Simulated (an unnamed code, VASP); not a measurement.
# Cross-check of MgTe2Pb between VASP and the unnamed code

One calculation is typed for both programs; each brings its own data sets and cutoff. How far apart do they land? The cell is invented: As first built, before any earlier steps moved the atoms: it takes the MgCdTe2 structure with some of its atoms replaced by other elements, volume scaled by an estimate. It may not be a known or stable phase. The cell comes out of the VASP series on this material, whose earlier steps may have relaxed, scaled or displaced it; both programs get it as it stands.

Method: plane waves, with VASP 6.6.1 beside it; band structure at r2SCAN50 and band structure at PBE-EpsX, in the unnamed code.

## Step 1: Starting point

The structure is tetragonal, space group P-4m2 (No. 115). The conventional cell has a = 4.856 Å, b = 4.856 Å, c = 6.989 Å, α = 90.00°, β = 90.00°, γ = 90.00°. Nearest to Pb lie 4 Te at 3.16 Å. Te has 2 Mg at 2.84 Å and 2 Pb at 3.16 Å nearest. Mg has 4 Te at 2.84 Å nearest. As first built, before any earlier steps moved the atoms: sites of the MgCdTe2 structure (space group 115) filled with other elements, volume scaled by an estimate. Farther neighbours and most contacts between anions are not listed.

## Step 2: unnamed code: band structure, r2SCAN50

The unnamed code runs on its default PAW (the set named soft_2) files.

Levels along a path test the potential and the projectors away from the mesh points.

Contents of input.yaml:

```yaml
crystal:
  lattice:
    - [4.8556872069, 0.0, 0.0]
    - [0.0, 4.8556872069, 0.0]
    - [0.0, 0.0, 6.9888935447]
  atoms:
    - { symbol: Pb, position: [0.0, 0.0, 0.0] }
    - { symbol: Te, position: [0.0, 0.5, 0.2884569215] }
    - { symbol: Te, position: [0.5, 0.0, 0.7115430785] }
    - { symbol: Mg, position: [0.5, 0.5, 0.5] }
hamiltonian:
  xc: r2scan50
  pseudopotentials: { kind: paw }
kpoints:
  mp_grid: { grid: [3, 3, 2] }
  band_path:
    path:
      - [0.0, 0.0, 0.0]
      - [0.0, 0.4, 0.0]
      - [0.3, 0.5, 0.0]
      - [0.5, 0.5, 0.0]
      - [0.3, 0.3, 0.0]
      - [0.0, 0.0, 0.1]
      - [0.0, 0.0, 0.5]
      - [0.0, 0.4, 0.5]
      - [0.3, 0.5, 0.5]
      - [0.5, 0.5, 0.5]
      - [0.3, 0.3, 0.5]
      - [0.0, 0.5, 0.1]
      - [0.5, 0.5, 0.0]
      - [0.5, 0.5, 0.5]
    npoints: 1
scf:
  occupations: { method: gaussian, width: 0.02 }
  n_extra_bands: 8
output:
  forces: true
  stress: true
  eigenvalues: true
  write_density: true
  write_potential: true
  elf: true
  volumetric_format: npy
```

The run is started by

```console
> dft run input.yaml --threads 4 --pin off --max-ram 9216MiB --backend cpu --events-out ev --progress --plain --runs-dir out
```

Numbers of over 12 decimals in the logs are rounded to 6 here.

The log of the run:

```text
Warning: output.stress: scf.convergence.dr2_threshold = 1e-7 eV (the SCF's general default) is looser than the 4e-10 eV advised for a printed stress (1e-10 eV for each atom of the cell: 4). What an SCF threshold leaves in a stress goes as its square root, and in the free energy as the threshold itself, and one threshold admits the most on a small cell: [figures from the program's tests cut] Set scf.convergence.dr2_threshold to 4e-10 eV or tighter. The threshold is an SCF's pass mark: one that does not reach it within its budget of iterations ends unconverged, or closes short of it on a stop that the run arms, and scf.convergence.dr2_threshold's page says what that costs each kind of run
Warning: output.stress: scf.exx.energy_threshold = 1e-6 eV is looser than the 4e-8 eV advised for a stress under a hybrid functional (1e-8 eV for each atom of the cell: 4). Every SCF of the exchange loop can meet its threshold on dr2 while the loop round them stops early: no threshold on dr2 bounds what that leaves in the stress. Set scf.exx.energy_threshold to 4e-8 eV or tighter. The threshold is the loop's pass mark: a loop that does not reach it within its budget of cycles ends unconverged, and scf.exx.energy_threshold's page has the law
scf.n_extra_bands = 8 over 28 filled bands (N_el = 56.0): the run solves 36 bands
Engine: dft, aarch64-unknown-linux-gnu
Pseudopotentials: kind: paw
Pseudopotential: Pb, paw, valence charge 14, recommended cutoff 500 eV (meta_gga), Pb.paw
Pseudopotential: Te, paw, valence charge 16, recommended cutoff 500 eV (meta_gga), Te.paw
Pseudopotential: Mg, paw, valence charge 10, recommended cutoff 500 eV (meta_gga), Mg.paw
Functional definition: r2SCAN50
  parameter a = 0.5
  parameter k0 = 0.174
  parameter k1 = 0.065
  parameter a1 = 4.9479
  exchange = (1 - a)*r2scan_x(k0 = k0, k1 = k1, a1 = a1) + a*exact_x
  correlation = r2scan_c
Crystal: 4 atoms, lattice volume = 164.782 Å³
Basis set: ecut = 500 eV, 4177 PW (Γ), exchange–correlation on 144×144×216 points (64 copies of the dense FFT grid, shifted against one another)
Bands: 36, of which v1, the nominal top of the filled ones, is band 28 counted from 1 (27 counted from 0)
Symmetry: 8 space group operations
Space group: P-4m2 (ITA 115), of the structure as read, at distance tolerance 5.5e-5 Å
k-points: 6 of 18
Non-local potential: Pb, projectors of the file, l = 0: 2, l = 1: 2, l = 2: 2, l = 3: 2
Non-local potential: Te, projectors of the file, l = 0: 2, l = 1: 2, l = 2: 2, l = 3: 2
Non-local potential: Mg, projectors of the file, l = 0: 3, l = 1: 2, l = 2: 1
PAW form: soft (Blöchl's): semilocal exchange-correlation on the pseudo side does not see the compensation charge
PAW frozen core: Pb, regenerated for the run's functional, and the local potential with it (the file was generated under x = pbe(κ = 0.804, μ = 0.219515), c = pbe(β = 0.066725))
PAW frozen core: Te, regenerated for the run's functional, and the local potential with it (the file was generated under x = pbe(κ = 0.804, μ = 0.219515), c = pbe(β = 0.066725))
PAW frozen core: Mg, regenerated for the run's functional, and the local potential with it (the file was generated under x = pbe(κ = 0.804, μ = 0.219515), c = pbe(β = 0.066725))
PAW one-centre angular grid: Pb, 590 points (default); XC on 160 Gauss nodes
PAW one-centre angular grid: Te, 590 points (default); XC on 160 Gauss nodes
PAW one-centre angular grid: Mg, 302 points (default); XC on 224 Gauss nodes
Initial density: superposition of atomic densities (neutral atoms: chi_scale 0, normalization atom), corrected by the library's trained network
Initial wavefunctions: pseudopotential atomic-orbital guess
Functional: x = r2scan, c = r2scan; τ floored in thin density (d = 2e-4 eV/Å³), warm-up for x = 0.5 r2scan + 0.5 exact, c = r2scan; τ floored in thin density (d = 2e-4 eV/Å³)
SCF iter   1: F=—  HF=-27839.350206 eV  |F-HF|=—  |Δ(HF+E_count)|=         —  Δρ=4.42e-3  dr2=3.16e-2  dr2_τ=2.87e-3  ethr=1.77e-3  ⟨swp⟩=14.2  Hψ=1030  notcnv=0
preconditioner: auto → none  [insulator: Δε(μ)=1.611 eV  Ē_g=9.079 eV  σ=0.020 eV  W_gap=1.00  n_scr=36 (ndim 8)  ℏωp=12.3 eV  f_vac=0.161  D(μ)=0.00/eV (n_scr^D=0)]
SCF iter   2: F=—  HF=-27839.370798 eV  |F-HF|=—  |Δ(HF+E_count)|=   2.06e-2  Δρ=1.76e-3  dr2=5.91e-3  dr2_τ=1.39e-4  ethr=5.65e-5  ⟨swp⟩=6.2  Hψ=656  notcnv=0  defer=4
SCF iter   3: F=—  HF=-27839.372352 eV  |F-HF|=—  |Δ(HF+E_count)|=   1.55e-3  Δρ=7.99e-4  dr2=4.49e-3  dr2_τ=5.34e-5  ethr=1.06e-5  ⟨swp⟩=5.3  Hψ=596  notcnv=0  defer=2
iter 4 solved again at ethr=2.38e-7 eV; its pass at ethr=8.02e-6 eV (dr2=1.33e-4 eV) is discarded
SCF iter   4: F=-27839.371341 eV  HF=-27839.371346 eV  |F-HF|=5.27e-6  |Δ(HF+E_count)|=   1.01e-3  Δρ=3.03e-4  dr2=1.38e-4  dr2_τ=2.60e-6  ethr=2.38e-7  ⟨swp⟩=3.0  Hψ=945  notcnv=0
SCF 1 stopped early in 4 iterations: F = -27839.371341 eV  dr2 = 1.38e-4
  greatest PAW one-centre occupation: 1.000 electrons in one spin orbital (limit 2), on the Mg atom at site 3 (counted from 0), in its partial waves of l = 0
Initial density: handed on by an earlier stage of this run
Initial wavefunctions: those handed on with the density
Functional: x = 0.5 r2scan + 0.5 exact, c = r2scan; τ floored in thin density (d = 2e-4 eV/Å³)
Frozen-core exchange: fock
SCF iter   1: F=—  HF=-27834.102499 eV  |F-HF|=—  |Δ(HF+E_count)|=         —  Δρ=3.49e-3  dr2=2.77e-2  dr2_τ=3.10e-4  ethr=2.47e-6  ⟨swp⟩=9.0  Hψ=1046  notcnv=0
preconditioner: auto → none  [insulator: Δε(μ)=3.645 eV  Ē_g=12.292 eV  σ=0.020 eV  W_gap=1.00  n_scr=36 (ndim 8)  ℏωp=12.2 eV  f_vac=0.166  D(μ)=0.00/eV (n_scr^D=0)]
SCF iter   2: F=—  HF=-27834.093355 eV  |F-HF|=—  |Δ(HF+E_count)|=   9.14e-3  Δρ=1.03e-3  dr2=8.37e-3  dr2_τ=9.18e-5  ethr=2.47e-6  ⟨swp⟩=4.3  Hψ=733  notcnv=0
SCF iter   3: F=—  HF=-27834.124816 eV  |F-HF|=—  |Δ(HF+E_count)|=   3.15e-2  Δρ=1.21e-3  dr2=2.79e-3  dr2_τ=1.54e-5  ethr=2.47e-6  ⟨swp⟩=4.7  Hψ=810  notcnv=0
SCF iter   4: F=—  HF=-27834.124043 eV  |F-HF|=—  |Δ(HF+E_count)|=   7.73e-4  Δρ=2.91e-4  dr2=9.65e-4  dr2_τ=5.27e-6  ethr=2.47e-6  ⟨swp⟩=3.0  Hψ=440  notcnv=0
Mixer restart at iter 4: flushing history
[...]
SCF iter   7: F=-27834.126386 eV  HF=-27834.126390 eV  |F-HF|=4.52e-6  |Δ(HF+E_count)|=   8.90e-7  Δρ=6.28e-5  dr2=8.00e-6  dr2_τ=3.60e-7  ethr=1.05e-7  ⟨swp⟩=3.3  Hψ=443  notcnv=0  defer=1
SCF 2 stopped early in 7 iterations: F = -27834.126386 eV  dr2 = 8.00e-6
  Residual-converged pass: ⟨swp⟩=5.0  Hψ=688  notcnv=0  max |occ|·‖R‖ = 6.0e-6 eV (tolerance 6.7e-6 eV)  dr2=8.14e-6  dr2_τ=3.53e-7  dr2_onsite=7.06e-7  max |Δocc| = 0.0e0
hybrid outer 1: dexx = +4.433e-2 eV, tail = 8.11e-4 eV
Frozen-core exchange: fock
SCF iter   1: F=—  HF=-27834.126600 eV  |F-HF|=—  |Δ(HF+E_count)|=         —  Δρ=1.18e-4  dr2=3.05e-5  dr2_τ=6.07e-7  ethr=7.24e-6  ⟨swp⟩=3.5  Hψ=444  notcnv=0
preconditioner: auto → none  [insulator: Δε(μ)=3.666 eV  Ē_g=12.280 eV  σ=0.020 eV  W_gap=1.00  n_scr=36 (ndim 8)  ℏωp=12.2 eV  f_vac=0.167  D(μ)=0.00/eV (n_scr^D=0)]
SCF iter   2: F=—  HF=-27834.126610 eV  |F-HF|=—  |Δ(HF+E_count)|=   9.39e-6  Δρ=5.74e-5  dr2=6.55e-6  dr2_τ=8.89e-8  ethr=4.66e-8  ⟨swp⟩=4.2  Hψ=590  notcnv=0
SCF iter   3: F=—  HF=-27834.126609 eV  |F-HF|=—  |Δ(HF+E_count)|=   6.93e-7  Δρ=1.78e-5  dr2=2.13e-6  dr2_τ=1.31e-8  ethr=1.12e-8  ⟨swp⟩=4.2  Hψ=497  notcnv=0
SCF iter   4: F=—  HF=-27834.126609 eV  |F-HF|=—  |Δ(HF+E_count)|=   5.50e-7  Δρ=6.36e-6  dr2=1.61e-7  dr2_τ=2.17e-9  ethr=2.87e-9  ⟨swp⟩=3.5  Hψ=472  notcnv=0  defer=1
SCF iter   5: F=—  HF=-27834.126609 eV  |F-HF|=—  |Δ(HF+E_count)|=   4.87e-8  Δρ=2.27e-6  dr2=1.07e-8  dr2_τ=5.16e-10  ethr=2.44e-10  ⟨swp⟩=4.5  Hψ=547  notcnv=0  defer=1
SCF iter   6: F=—  HF=-27834.126609 eV  |F-HF|=—  |Δ(HF+E_count)|=   1.78e-9  Δρ=1.03e-6  dr2=2.30e-9  dr2_τ=1.17e-10  ethr=1.59e-11  ⟨swp⟩=4.7  Hψ=667  notcnv=0  defer=1
SCF iter   7: F=-27834.126609 eV  HF=-27834.126609 eV  |F-HF|=5.82e-11  |Δ(HF+E_count)|=  6.98e-10  Δρ=2.02e-7  dr2=8.49e-11  dr2_τ=2.04e-12  ethr=3.51e-12  ⟨swp⟩=4.5  Hψ=443  notcnv=0  defer=2
SCF 3 converged in 7 iterations: F = -27834.126609 eV  dr2 = 8.49e-11
  Residual-converged pass: ⟨swp⟩=3.7  Hψ=523  notcnv=0  max |occ|·‖R‖ = 6.2e-7 eV (tolerance 6.3e-7 eV)  dr2=8.75e-11  dr2_τ=2.53e-12  dr2_onsite=1.05e-11  max |Δocc| = 0.0e0
hybrid outer 2: dexx = +1.293e-5 eV, tail = 3.91e-7 eV, Δε = 9.50e-3 eV (about 4.35e-4 eV left of the loop's levels), ΔF = 1.05e-2 eV/Å (tail 2.57e-3)
Frozen-core exchange: fock
SCF iter   1: F=—  HF=-27834.126609 eV  |F-HF|=—  |Δ(HF+E_count)|=         —  Δρ=2.61e-6  dr2=7.92e-9  dr2_τ=4.24e-10  ethr=3.49e-9  ⟨swp⟩=6.5  Hψ=514  notcnv=0
preconditioner: auto → none  [insulator: Δε(μ)=3.664 eV  Ē_g=12.278 eV  σ=0.020 eV  W_gap=1.00  n_scr=36 (ndim 8)  ℏωp=12.2 eV  f_vac=0.167  D(μ)=0.00/eV (n_scr^D=0)]
SCF iter   2: F=-27834.126609 eV  HF=-27834.126609 eV  |F-HF|=1.11e-9  |Δ(HF+E_count)|=   9.78e-9  Δρ=1.27e-6  dr2=1.70e-9  dr2_τ=1.30e-10  ethr=1.16e-11  ⟨swp⟩=4.5  Hψ=667  notcnv=0  defer=1
SCF 4 converged in 2 iterations: F = -27834.126609 eV  dr2 = 1.70e-9
  Residual-converged pass: ⟨swp⟩=3.0  Hψ=397  notcnv=0  max |occ|·‖R‖ = 8.8e-7 eV (tolerance 9.3e-7 eV)  dr2=1.70e-9  dr2_τ=1.31e-10  dr2_onsite=4.23e-10  max |Δocc| = 0.0e0
hybrid outer 3: dexx = +1.133e-8 eV, tail = 5.73e-9 eV, Δε = 1.27e-4 eV (about 2.14e-5 eV left of the loop's levels), ΔF = 4.70e-4 eV/Å (tail 3.64e-4)
NSCF: frozen V_eff on 14 k-points
hybrid SCF converged: 3 outer / 16 inner (+4 warm-up), last move |dexx| = 1.13e-8 eV, tail = 5.73e-9 eV
Stability not checked: this state was not tested for a lower state beside it, because the functional holds exact exchange (a hybrid, or Hartree-Fock), whose exchange loop this test does not read (fock_operator; see scf.lower_state_search)
Free energy (F): -27834.126609 eV
Frozen-core exchange: fock
Harris-Foulkes:  -27834.126609 eV  (|F-HF|=1.11e-9)
Internal energy: -27834.126609 eV  (E = F + TS)
E sigma→0 (E₀):  -27834.126609 eV
Fermi energy:    5.271084 eV
--- Per-component energies (eV) ---
  E_band       = -1413.420863
  E_kinetic    = 722.035511
  E_local      = -6497.009932  (includes V_loc(G=0)·N_el)
  E_nonlocal   = -180.869675
  E_hartree    = 3180.273300
  E_xc         = -257.299688
  E_vxc        = -216.930794  (∫ρ·V_xc dr)
  E_exx        = -392.543050  (= α·E_x^exact, valence–valence)
  E_paw        = -19913.781076  (= ΣΔE_a)
  E_vpaw       = -825.515291  (= ΣTr[D̂ρ^β])
  E_aug_tail   = -0.000062  (compensation charges beyond the density's cutoff)
  E_vtau       = 9.410760  (kinetic-family band-sum trace: ∫τ·v_τ [+ j·A + Jᵃ·Aᵃ] dr)
  E_ewald      = -4495.445353
  E_core_change = 0.513415  (= ΣΔE_core)
  E_smearing   = -0.000000  (= −TS)
  E_closure    = 0.000000  (closes the sum)
  Σ components = -27834.126609   (vs F -27834.126609, Δ=0.00e0)
--- Forces (eV/Å), atoms counted from 1 ---
  atom   1  Pb     0.00000000     0.00000000    -0.00000000
  atom   2  Te     0.00000000     0.00000000    -0.08458929
  atom   3  Te     0.00000000     0.00000000     0.08458929
  atom   4  Mg    -0.00000000     0.00000000     0.00000000
  max |Σ_I F_I| component: 1.51e-16 eV/Å
--- Stress (GPa, compression-positive) ---
       -1.124114       0.000000       0.000000
        0.000000      -1.124114       0.000000
        0.000000       0.000000      -1.207795
  P = ⅓ Tr σ = -1.1520 GPa (-11.520 kbar)
--- Band table (eV; the first three rows and the last of 6) ---
  k-point 0: bands = [... 24 lower, 1.5498, 1.7447, 2.1160, 2.1160, 7.4622, 7.9760, 8.4497, 8.4497, ... 4 higher]
  k-point 1: bands = [... 24 lower, 1.1503, 1.3346, 1.3346, 3.2093, 7.1031, 8.8654, 8.9901, 9.1790, ... 4 higher]
  k-point 2: bands = [... 24 lower, 0.9071, 1.0422, 1.8410, 3.3607, 7.9099, 8.7807, 8.8415, 9.1546, ... 4 higher]
  k-point 5: bands = [... 24 lower, 0.1419, 0.9085, 1.3474, 3.4389, 7.8792, 8.7750, 9.9192, 10.2773, ... 4 higher]
```

Run time: 1.8 min. Hardware: 4 threads of Arm Neoverse V1, shared host; peak memory 2.1 GiB.

Reading the cycles: dr2 is the Hartree energy of the density residual (eV), the measure of convergence; HF is the Harris–Foulkes estimate of the energy, which meets the free energy F at convergence.

(Continued in part 2 of 2.)

[Lines on the potential files, build, host, timing and source positions are cut from VASP's logs without a mark.]

[Logs are printed without paths, hosts, clocks, repeated set-up lines and the standing remarks that a program may print on its own settings, such as how far it seeks lower states.]

[Hosts, paths, dates, database ids (printed as entryN), source tags and the programs' standing remarks are cut or masked in the printed files.]
